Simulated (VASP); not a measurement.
# TaCuN2 in VASP: notebook

TaCuN2 is run at these levels: PBEsol; tasks: single point, relaxation of cell and atoms.

Program: VASP 6.6.1. These are calculated values, not measurements. Logs are shortened: lines on timing, memory, paths and dates and some standing lists are left out, and cuts for length are marked.

## (1) The cell of the first run

The typed cell holds 8 atoms: a = 5.406 Å, b = 3.123 Å, c = 6.054 Å, α = 90.00°, β = 107.27°, γ = 90.00°.

## (2) Single point, PBEsol

INCAR

```
SYSTEM = TaCuN2
PREC     = Accurate       ! precision mode
ENCUT    = 600            ! plane-wave cutoff, eV
EDIFF    = 1E-6           ! SCF threshold, eV
ISMEAR   = 0              ! smearing method
SIGMA    = 0.1            ! smearing width, eV
LREAL    = .FALSE.        ! projectors in reciprocal space
LASPH    = .TRUE.         ! aspherical terms in the spheres
NELM     = 120            ! most SCF steps
ALGO     = Normal         ! electronic algorithm
ISIF     = 2              ! what is computed and relaxed
LWAVE    = .FALSE.        ! write WAVECAR
LCHARG   = .FALSE.        ! write CHGCAR
GGA      = PS             ! functional
NBANDS   = 42             ! bands
GGA_COMPAT= .FALSE.
```

KPOINTS

```
Automatic mesh
0
G
  4 6 4
  0 0 0
```

POSCAR

```
TaCuN2
1.0
   -4.6817396690     -2.7030036582      0.0022229487
    1.5616114486     -2.7047903707      0.0000000000
    1.5585197399      0.8998117913      5.7800546433
Ta Cu N
2 2 4
Direct
    0.5000000000      0.0000000000      1.5000000000
    1.0000000000      0.5000000000      1.5000000000
    0.0000000000      0.0000000000      0.0000000000
    0.5000000000      0.5000000000      0.0000000000
    0.1057118995      0.0000000000      0.3168010388
    0.8942881005      0.0000000000      2.6831989612
    0.6057118995      0.5000000000      0.3168010388
    1.3942881005      0.5000000000      2.6831989612
```

Potentials or basis: VASP PAW PBE potentials, release 64 (Ta_pv, Cu, N).

Command:

```
$ cat potpaw_PBE.64/Ta_pv/POTCAR potpaw_PBE.64/Cu/POTCAR potpaw_PBE.64/N/POTCAR > POTCAR
$ mpirun -np 1 vasp_std > vasp.out
```

OUTCAR:

```text
SYSTEM = TaCuN2
   PREC = Accurate
   ENCUT = 600
   EDIFF = 1E-6
   ISMEAR = 0
   LREAL = .FALSE.
   LASPH = .TRUE.
   NELM = 120
   ISIF = 2
   GGA = PS

 ion  position               nearest neighbor table
   1  0.500  0.000  0.500-   5 2.09   6 2.09   7 2.09   8 2.09   7 2.09   8 2.09   2 3.12   2 3.12
                             2 3.12   2 3.12
   2  0.000  0.500  0.500-   7 2.09   8 2.09   5 2.09   6 2.09   5 2.09   6 2.09   1 3.12   1 3.12
                             1 3.12   1 3.12
   3  0.000  0.000  0.000-   5 1.83   6 1.83
   4  0.500  0.500  0.000-   7 1.83   8 1.83
   5  0.106  0.000  0.317-   3 1.83   1 2.09   2 2.09   2 2.09
   6  0.894  0.000  0.683-   3 1.83   1 2.09   2 2.09   2 2.09
   7  0.606  0.500  0.317-   4 1.83   2 2.09   1 2.09   1 2.09
   8  0.394  0.500  0.683-   4 1.83   2 2.09   1 2.09   1 2.09

  LATTYP: Found a simple monoclinic cell.
 ALAT       =     5.4060077734
 B/A-ratio  =     0.5777318547
 C/A-ratio  =     1.1198157153
 COS(beta)  =    -0.2968824085

  Lattice vectors:

 A1 = (  -4.6817396690,  -2.7030036582,   0.0022229487)
 A2 = (   1.5616114486,  -2.7047903707,   0.0000000000)
 A3 = (   1.5585197399,   0.8998117913,   5.7800546433)

Analysis of symmetry for initial positions (statically):
=====================================================================
 Subroutine PRICEL returns following result:

  LATTYP: Found a base centered monoclinic cell.
 ALAT       =     5.4060077734
 B/A-ratio  =     0.5777318547
 C/A-ratio  =     1.1198157153
 COS(beta)  =    -0.2968824085

  Lattice vectors:

 A1 = (  -3.1216755588,   0.0008933563,   0.0011114744)
 A2 = (  -1.5600641102,  -2.7038970144,   0.0011114744)
 A3 = (   1.5585197399,   0.8998117913,   5.7800546433)

   2 primitive cells build up your supercell.

 Routine SETGRP: Setting up the symmetry group for a
 simple monoclinic supercell.

 Subroutine GETGRP returns: Found  4 space group operations
 (whereof  4 operations were pure point group operations)
 out of a pool of  4 trial point group operations.

The static configuration has the point symmetry C_2h.

Analysis of symmetry for dynamics (positions and initial velocities):
=====================================================================
 Subroutine PRICEL returns following result:

  LATTYP: Found a base centered monoclinic cell.
 ALAT       =     5.4060077734
 B/A-ratio  =     0.5777318547
 C/A-ratio  =     1.1198157153
 COS(beta)  =    -0.2968824085

  Lattice vectors:

 A1 = (  -3.1216755588,   0.0008933563,   0.0011114744)
 A2 = (  -1.5600641102,  -2.7038970144,   0.0011114744)
 A3 = (   1.5585197399,   0.8998117913,   5.7800546433)

   2 primitive cells build up your supercell.

 Routine SETGRP: Setting up the symmetry group for a
 simple monoclinic supercell.

 Subroutine GETGRP returns: Found  4 space group operations
 (whereof  4 operations were pure point group operations)
 out of a pool of  4 trial point group operations.

The dynamic configuration has the point symmetry C_2h.

 Subroutine INISYM returns: Found  4 space group operations
 (whereof  4 operations are pure point group operations),
 and found     2 'primitive' translations

----------------------------------------------------------------------------------------

                                     Primitive cell

  volume of cell :      48.8019

  direct lattice vectors                    reciprocal lattice vectors
    -3.121675559  0.000893356  0.001111474    -0.320267394  0.184807953  0.057586078
    -1.560064110 -2.703897014  0.001111474    -0.000085315 -0.369763675  0.057586078
     1.558519740  0.899811791  5.780054643     0.000061602  0.000035566  0.172986598

  length of vectors
     3.121675885  3.121675885  6.053732462     0.374220977  0.374220977  0.172986613

  position of ions in fractional coordinates (direct lattice)
     0.500000000  0.500000000  0.500000000
     0.000000000  0.000000000  0.000000000
     0.105711900  0.105711900  0.316801039
     0.894288100  0.894288100  0.683198961

  ion indices of the primitive-cell ions
   primitive index   ion index
                 1           1
                 2           3
                 3           5
                 4           6

----------------------------------------------------------------------------------------

 KPOINTS: Automatic mesh

Automatic generation of k-mesh.
 Grid dimensions read from file:
 generate k-points for:    4    6    4

 Generating k-lattice:

  Cartesian coordinates                     Fractional coordinates (reciprocal lattice)
    -0.040044089 -0.023119465  0.014396520     0.250000000  0.000000000  0.000000000
     0.026681840 -0.046214302 -0.000000000    -0.000000000  0.166666667 -0.000000000
     0.000015401  0.000008892  0.043246650    -0.000000000  0.000000000  0.250000000

  Length of vectors
     0.048428282  0.053363680  0.043246653

  Shift w.r.t. Gamma in fractional coordinates (k-lattice)
     0.000000000  0.000000000  0.000000000

 Subroutine IBZKPT returns following result:
 ===========================================

 Found     40 irreducible k-points:

 Following reciprocal coordinates:
            Coordinates               Weight
  0.000000  0.000000  0.000000      1.000000
  0.250000  0.000000 -0.000000      2.000000
  0.500000  0.000000 -0.000000      1.000000
 -0.000000  0.166667 -0.000000      2.000000
  0.250000  0.166667 -0.000000      4.000000
  0.500000  0.166667 -0.000000      2.000000
[... 16 lines left out ...]
  0.500000  0.333333  0.250000      4.000000
 -0.250000  0.333333  0.250000      4.000000
 [... further k-points ...]
   k-points           NKPTS =     40   k-points in BZ     NKDIM =     40   number of bands    NBANDS=     42
   number of dos      NEDOS =    301   number of ions     NIONS =      8
   total plane-waves  NPLWV =  64512
   dimension x,y,z NGX =    48 NGY =   28 NGZ =   48
   dimension x,y,z NGXF=    96 NGYF=   56 NGZF=   96
   ions per type =               2   2   4
   NGX,Y,Z   is equivalent  to a cutoff of  14.76, 14.90, 13.18 a.u.
   NGXF,Y,Z  is equivalent  to a cutoff of  29.52, 29.81, 26.36 a.u.
 SYSTEM =  TaCuN2
   PREC   = accura    normal or accurate (medium, high low for compatibility)
   ISTART =      0    job   : 0-new  1-cont  2-samecut
   ICHARG =      2    charge: 1-file 2-atom 10-const
   ISPIN  =      1    spin polarized calculation?
   LNONCOLLINEAR =      F non collinear calculations
   LSORBIT =      F    spin-orbit coupling
   LASPH  =      T    aspherical Exc in radial PAW
   ENCUT  =  600.0 eV  44.10 Ry    6.64 a.u.  10.80  6.24 12.09*2*pi/ulx,y,z
   NELM   =    120;   NELMIN=  2; NELMDL= -5     # of ELM steps
   EDIFF  = 0.1E-05   stopping-criterion for ELM
   LREAL  =      F    real-space projection
   EDIFFG = 0.1E-04   stopping-criterion for IOM
   NSW    =      0    number of steps for IOM
   IBRION =     -1    ionic relax: 0-MD 1-quasi-New 2-CG
   NFREE  =      0    steps in history (QN), initial steepest desc. (CG)
   ISIF   =      2    stress and relaxation
   ISYM   =      2    0-nonsym 1-usesym 2-fastsym
   POTIM  = 0.5000    time-step for ionic-motion
   TEBEG  =    0.0;   TEEND  =   0.0 temperature during run
   PSTRESS=    0.0 pullay stress
   NELECT =      64.0000    total number of electrons
   NUPDOWN=      -1.0000    fix difference up-down
   EMIN   =  10.00;   EMAX   =-10.00  energy-range for DOS
   EFERMI =   0.00;   METHOD = LEGACY
   ISMEAR =     0;   SIGMA  =   0.10  broadening in eV -4-tet -1-fermi 0-gaus
   EFERMI_NEDOS =   21; number of points for ismear=-14 and -15
   IALGO  =     38    algorithm
   IMIX   =      4    mixing-type and parameters
     AMIX     =   0.40;   BMIX     =  1.00
     AMIX_MAG =   1.60;   BMIX_MAG =  1.00
  volume/ion in A,a.u.               =      12.20        82.33
  Fermi-wavevector in a.u.,A,eV,Ry     =   1.422260  2.687682 27.522199  2.022825
  Thomas-Fermi vector in A             =   2.542983
   LORBIT       =      0    0 simple, 1 ext, 2 COOP (PROOUT), +10 PAW based schemes
   GGA     = PS    functional components
   LHFCALC =     F    Hartree Fock is set to
   AEXX    =    0.0000 exact exchange contribution
   IVDW    =     0    specifies the selected vdW correction
   LEPSILON=     F    determine dielectric tensor
   LRPA    =     F    only Hartree local field effects (RPA)
 non-spin polarized calculation
 Gauss-broadening in eV      SIGMA  =   0.10
  energy-cutoff  :      600.00
  volume of cell :       97.60
 maximum number of plane-waves:      3279
 NGX is ok and might be reduce to    48
   NGX = 21   NGY = 13   NGZ = 25

 number of electron      63.9999986 magnetization

 Free energy of the ion-electron system (eV)
  ---------------------------------------------------
  ext. energy  EPLUGINS =         0.00000000
  ---------------------------------------------------
  free energy    TOTEN  =       -72.96804444 eV

  energy without entropy =      -72.96795348  energy(sigma->0) =      -72.96799896

 E-fermi :   5.3675     XC(G=0): -11.8322

 val. band max:        5.1873688537   @ k =  -0.0000  -0.0000   0.5000
 cond. band min:       5.5581301432   @ k =  -0.0000  -0.0000   0.5000
 fundamental gap:      0.3707612894
 Fermi energy:         5.3675203675

 k-point     1 :       0.0000    0.0000    0.0000
  band No.  band energies     occupation
      1     -30.5540      2.00000
      2     -30.2312      2.00000
      3     -30.1065      2.00000
      4     -30.0403      2.00000
      5     -29.8972      2.00000
      6     -29.8952      2.00000
[... 34 lines left out ...]
     41      11.8651      0.00000
     42      12.6055      0.00000

 k-point     2 :       0.2500    0.0000   -0.0000
  band No.  band energies     occupation
      1     -30.4629      2.00000
      2     -30.2134      2.00000
      3     -30.1248      2.00000
      4     -30.0193      2.00000
      5     -29.9984      2.00000
      6     -29.9168      2.00000
[... 979 lines left out ...]
     41      12.0860      0.00000
     42      12.1853      0.00000

 k-point    24 :      -0.2500    0.3333    0.2500
  band No.  band energies     occupation
      1     -30.4570      2.00000
      2     -30.3575      2.00000
      3     -30.1854      2.00000
      4     -30.1447      2.00000
      5     -30.1006      2.00000
      6     -30.0029      2.00000
[... 34 lines left out ...]
     41      11.3138      0.00000
     42      12.8723      0.00000

 [... further k-points ...]

------------------------ aborting loop because EDIFF is reached ----------------------------------------

  FORCE on cell =-STRESS in cart. coord.  units (eV):
  Direction    XX          YY          ZZ          XY          YZ          ZX
  --------------------------------------------------------------------------------------
  -------------------------------------------------------------------------------------
  Total        0.2288975      0.2291288      0.5507616     -0.0002004     -0.0012410     -0.0021494
  in kB        3.7573742      3.7611718      9.0408052     -0.0032888     -0.0203707     -0.0352827
  external PRESSURE =       5.5197837 kB  Pullay stress =       0.0000000 kB

 VOLUME and BASIS-vectors are now :
 -----------------------------------------------------------------------------
  energy-cutoff  :      600.00
  volume of cell :       97.60
      direct lattice vectors                 reciprocal lattice vectors
    -4.681739669 -2.703003658  0.002222949    -0.160176354 -0.092477861  0.057586078
     1.561611449 -2.704790371  0.000000000     0.160091039 -0.277285814 -0.000000000
     1.558519740  0.899811791  5.780054643     0.000061602  0.000035566  0.172986598

 POSITION                                       TOTAL-FORCE (eV/Angst)
 -----------------------------------------------------------------------------------
     -1.56161     -0.90160      2.89114         0.000000     -0.000000      0.000000
      1.56007     -0.90249      2.89003         0.000000      0.000000      0.000000
      0.00000      0.00000      0.00000         0.000000      0.000000      0.000000
     -1.56006     -2.70390      0.00111         0.000000     -0.000000     -0.000000
     -0.00117     -0.00068      1.83136        -0.000826     -0.000477     -0.018844
     -3.12205     -1.80251      3.95092         0.000826      0.000477      0.018844
     -1.56124     -2.70458      1.83247        -0.000826     -0.000477     -0.018844
     -0.00037     -1.80341      3.94980         0.000826      0.000477      0.018844
 -----------------------------------------------------------------------------------
    total drift:                                0.000000      0.000000      0.000000

  FREE ENERGIE OF THE ION-ELECTRON SYSTEM (eV)
  ---------------------------------------------------
  free  energy   TOTEN  =       -72.9680444352 eV

  energy  without entropy=      -72.9679534805  energy(sigma->0) =      -72.96799896
```

Wall time 7.4 min (1 thread of Intel Xeon 8259CL, shared host); peak memory 0.36 GiB.

Results:

```yaml
Free_energy: -72.9680 eV
Pressure: 0.6 GPa
Largest_force: 0.019 eV/Å
Band_gap_on_the_k_mesh: 0.37 eV
```

Forces in eV/Å, atoms in the order of the input:
```
Ta   0.000  0.000  0.000
Ta   0.000  0.000  0.000
Cu   0.000  0.000  0.000
Cu   0.000  0.000  0.000
N   -0.001  0.000 -0.019
N    0.001  0.000  0.019
N   -0.001  0.000 -0.019
N    0.001  0.000  0.019
```

Stress tensor (GPa, compression positive):
```
0.38 0.00 0.00
0.00 0.38 0.00
0.00 0.00 0.90
```

Levels at points of the mesh, in eV from the valence-band top:
```csv
k point,band 28,band 29,band 30,band 31,band 32,band 33,band 34,band 35,band 36,band 37
"(0.00, 0.00, 0.00)",-1.67,-1.55,-1.06,-1.05,-0.96,1.18,1.21,1.21,1.49,3.27
"(0.50, 0.00, 0.00)",-1.80,-1.63,-1.63,-1.24,-1.24,1.11,1.11,2.78,2.78,2.86
"(0.00, 0.50, 0.00)",-1.48,-1.14,-1.14,-0.77,-0.77,1.80,1.80,3.07,3.07,3.11
"(0.50, 0.50, 0.00)",-1.07,-0.63,-0.63,-0.40,-0.40,0.37,0.37,3.19,3.19,3.45
"(0.00, 0.00, 0.50)",-1.06,-0.63,-0.40,0.00,0.00,0.37,1.14,1.15,2.91,3.20
"(0.50, 0.00, 0.50)",-1.68,-1.33,-1.33,-0.94,-0.94,0.95,0.95,2.78,2.78,2.94
"(0.00, 0.50, 0.50)",-1.65,-1.25,-1.25,-0.58,-0.58,1.77,1.77,1.96,1.96,3.43
"(0.50, 0.50, 0.50)",-1.67,-1.55,-1.55,-0.96,-0.96,1.17,1.17,3.26,3.26,3.36
```

Caveat: the PAW data sets were made with another functional, which shifts forces and pressure a little; spin-orbit coupling is left out, which moves the levels of the heavy elements. A k mesh can miss the band edges.

## (3) Relaxation of cell and atoms, PBEsol

This run uses another cell than the first one, of 12.38 Å³/atom.

INCAR

```
SYSTEM = TaCuN2
PREC = Accurate
ENCUT = 600
EDIFF = 1E-7
ISMEAR = 0
SIGMA = 0.1
LREAL = .FALSE.
LASPH = .TRUE.
NELM = 120
ALGO = Normal
ISIF = 3
LWAVE = .FALSE.
LCHARG = .FALSE.
GGA = PS
IBRION = 2
NSW = 100
EDIFFG = -0.05
GGA_COMPAT = .FALSE.
NELMIN = 4
```

KPOINTS is that of step 2.

POSCAR

```
TaCuN2
1.0
   -4.7040000000     -2.7158556660      0.0000000000
    1.5680000000     -2.7158556660      0.0000000000
    1.5680000000      0.9052852220      5.8126666670
Ta Cu N
2 2 4
Direct
    0.5000000000      0.0000000000      1.5000000000
    1.0000000000      0.5000000000      1.5000000000
    0.0000000000      0.0000000000      0.0000000000
    0.5000000000      0.5000000000      0.0000000000
    0.1190000000      0.0000000000      0.3570000000
    0.8810000000      0.0000000000      2.6430000000
    0.6190000000      0.5000000000      0.3570000000
    1.3810000000      0.5000000000      2.6430000000
```

Potentials or basis: VASP PAW PBE potentials, release 64 (Ta_pv, Cu, N).

Command:

```
$ cat potpaw_PBE.64/Ta_pv/POTCAR potpaw_PBE.64/Cu/POTCAR potpaw_PBE.64/N/POTCAR > POTCAR
$ mpirun -np 1 vasp_std > vasp.out
```

Run time: 63 min. Hardware: 1 thread of Intel Xeon 8259CL, shared host; peak memory 0.39 GiB.

The run converged. Its results:

```
Free energy                           : -72.9702 eV
Relaxed volume                        : 12.21 Å³/atom
Relaxed cell                          : a = 5.404 Å, b = 3.122 Å, c = 6.061 Å, α = 90.00°, β = 107.27°, γ = 90.00°
Space group after relaxing (to 0.1 Å) : R-3m (No. 166)
Energy gained by relaxing             : 387.3 meV/atom
Ionic steps                           : 10
Pressure after relaxing               : 0.3 GPa
Largest force after relaxing          : 0.045 eV/Å
Band gap on the k mesh                : 0.36 eV
```

Forces in eV/Å, atoms in the order of the input:
```
Ta   0.000  0.000  0.000
Ta   0.000  0.000  0.000
Cu   0.000  0.000  0.000
Cu   0.000  0.000  0.000
N   -0.001  0.000  0.045
N    0.001  0.000 -0.045
N   -0.001  0.000  0.045
N    0.001  0.000 -0.045
```

Stress tensor (GPa, compression positive):
```
 0.22  0.00 -0.01
 0.00  0.22 -0.01
-0.01 -0.01  0.47
```

Step by step:
```csv
step,energy change (eV),largest force (eV/Å),pressure (GPa),volume (Å³)
1,0.0000,6.5022,18.68,99.01
2,0.6007,3.4022,-28.98,120.90
3,-2.2706,1.4043,-14.84,108.32
4,-2.7277,1.7789,5.99,95.94
5,-2.9572,0.2690,-3.19,100.01
6,-3.0492,0.8091,3.96,96.77
7,-3.0673,0.5049,1.68,97.69
8,-3.0952,0.0968,-1.30,98.43
9,-3.0957,0.1450,-0.95,98.34
10,-3.0986,0.0454,0.30,97.65
```

Final structure:
```yaml
crystal:
  lattice:
    - [-4.68019, -2.70211, 0.00103]
    - [1.56110, -2.70390, 0.00000]
    - [1.55915, 0.90017, 5.78714]
  atoms:
    - { symbol: Ta, position: [0.50000, 0.00000, 0.50000] }
    - { symbol: Ta, position: [0.00000, 0.50000, 0.50000] }
    - { symbol: Cu, position: [0.00000, 0.00000, 0.00000] }
    - { symbol: Cu, position: [0.50000, 0.50000, 0.00000] }
    - { symbol: N, position: [0.10548, 0.00000, 0.31638] }
    - { symbol: N, position: [0.89452, 0.00000, 0.68362] }
    - { symbol: N, position: [0.60548, 0.50000, 0.31638] }
    - { symbol: N, position: [0.39452, 0.50000, 0.68362] }
```

Levels at points of the mesh, in eV from the valence-band top:
| k point | band 29 | band 30 | band 31 | band 32 | band 33 | band 34 | band 35 | band 36 |
| --- | --- | --- | --- | --- | --- | --- | --- | --- |
| (0.00, 0.00, 0.00) | -1.55 | -1.05 | -1.05 | -0.96 | 1.16 | 1.21 | 1.21 | 1.46 |
| (0.50, 0.00, 0.00) | -1.63 | -1.63 | -1.25 | -1.25 | 1.09 | 1.09 | 2.78 | 2.78 |
| (0.00, 0.50, 0.00) | -1.14 | -1.14 | -0.78 | -0.78 | 1.79 | 1.79 | 3.06 | 3.06 |
| (0.50, 0.50, 0.00) | -0.63 | -0.63 | -0.40 | -0.40 | 0.36 | 0.36 | 3.21 | 3.21 |
| (0.00, 0.00, 0.50) | -0.63 | -0.40 | 0.00 | 0.00 | 0.36 | 1.14 | 1.15 | 2.90 |
| (0.50, 0.00, 0.50) | -1.33 | -1.33 | -0.94 | -0.94 | 0.95 | 0.95 | 2.77 | 2.77 |
| (0.00, 0.50, 0.50) | -1.25 | -1.25 | -0.58 | -0.58 | 1.77 | 1.77 | 1.96 | 1.96 |
| (0.50, 0.50, 0.50) | -1.55 | -1.55 | -0.96 | -0.96 | 1.16 | 1.16 | 3.30 | 3.37 |

Caveat: the PAW data sets were made with another functional, which shifts forces and pressure a little; spin-orbit coupling is left out, which moves the levels of the heavy elements; the relaxation stopped at a loose force limit of 0.05 eV/Å, so its end isn't a converged minimum.
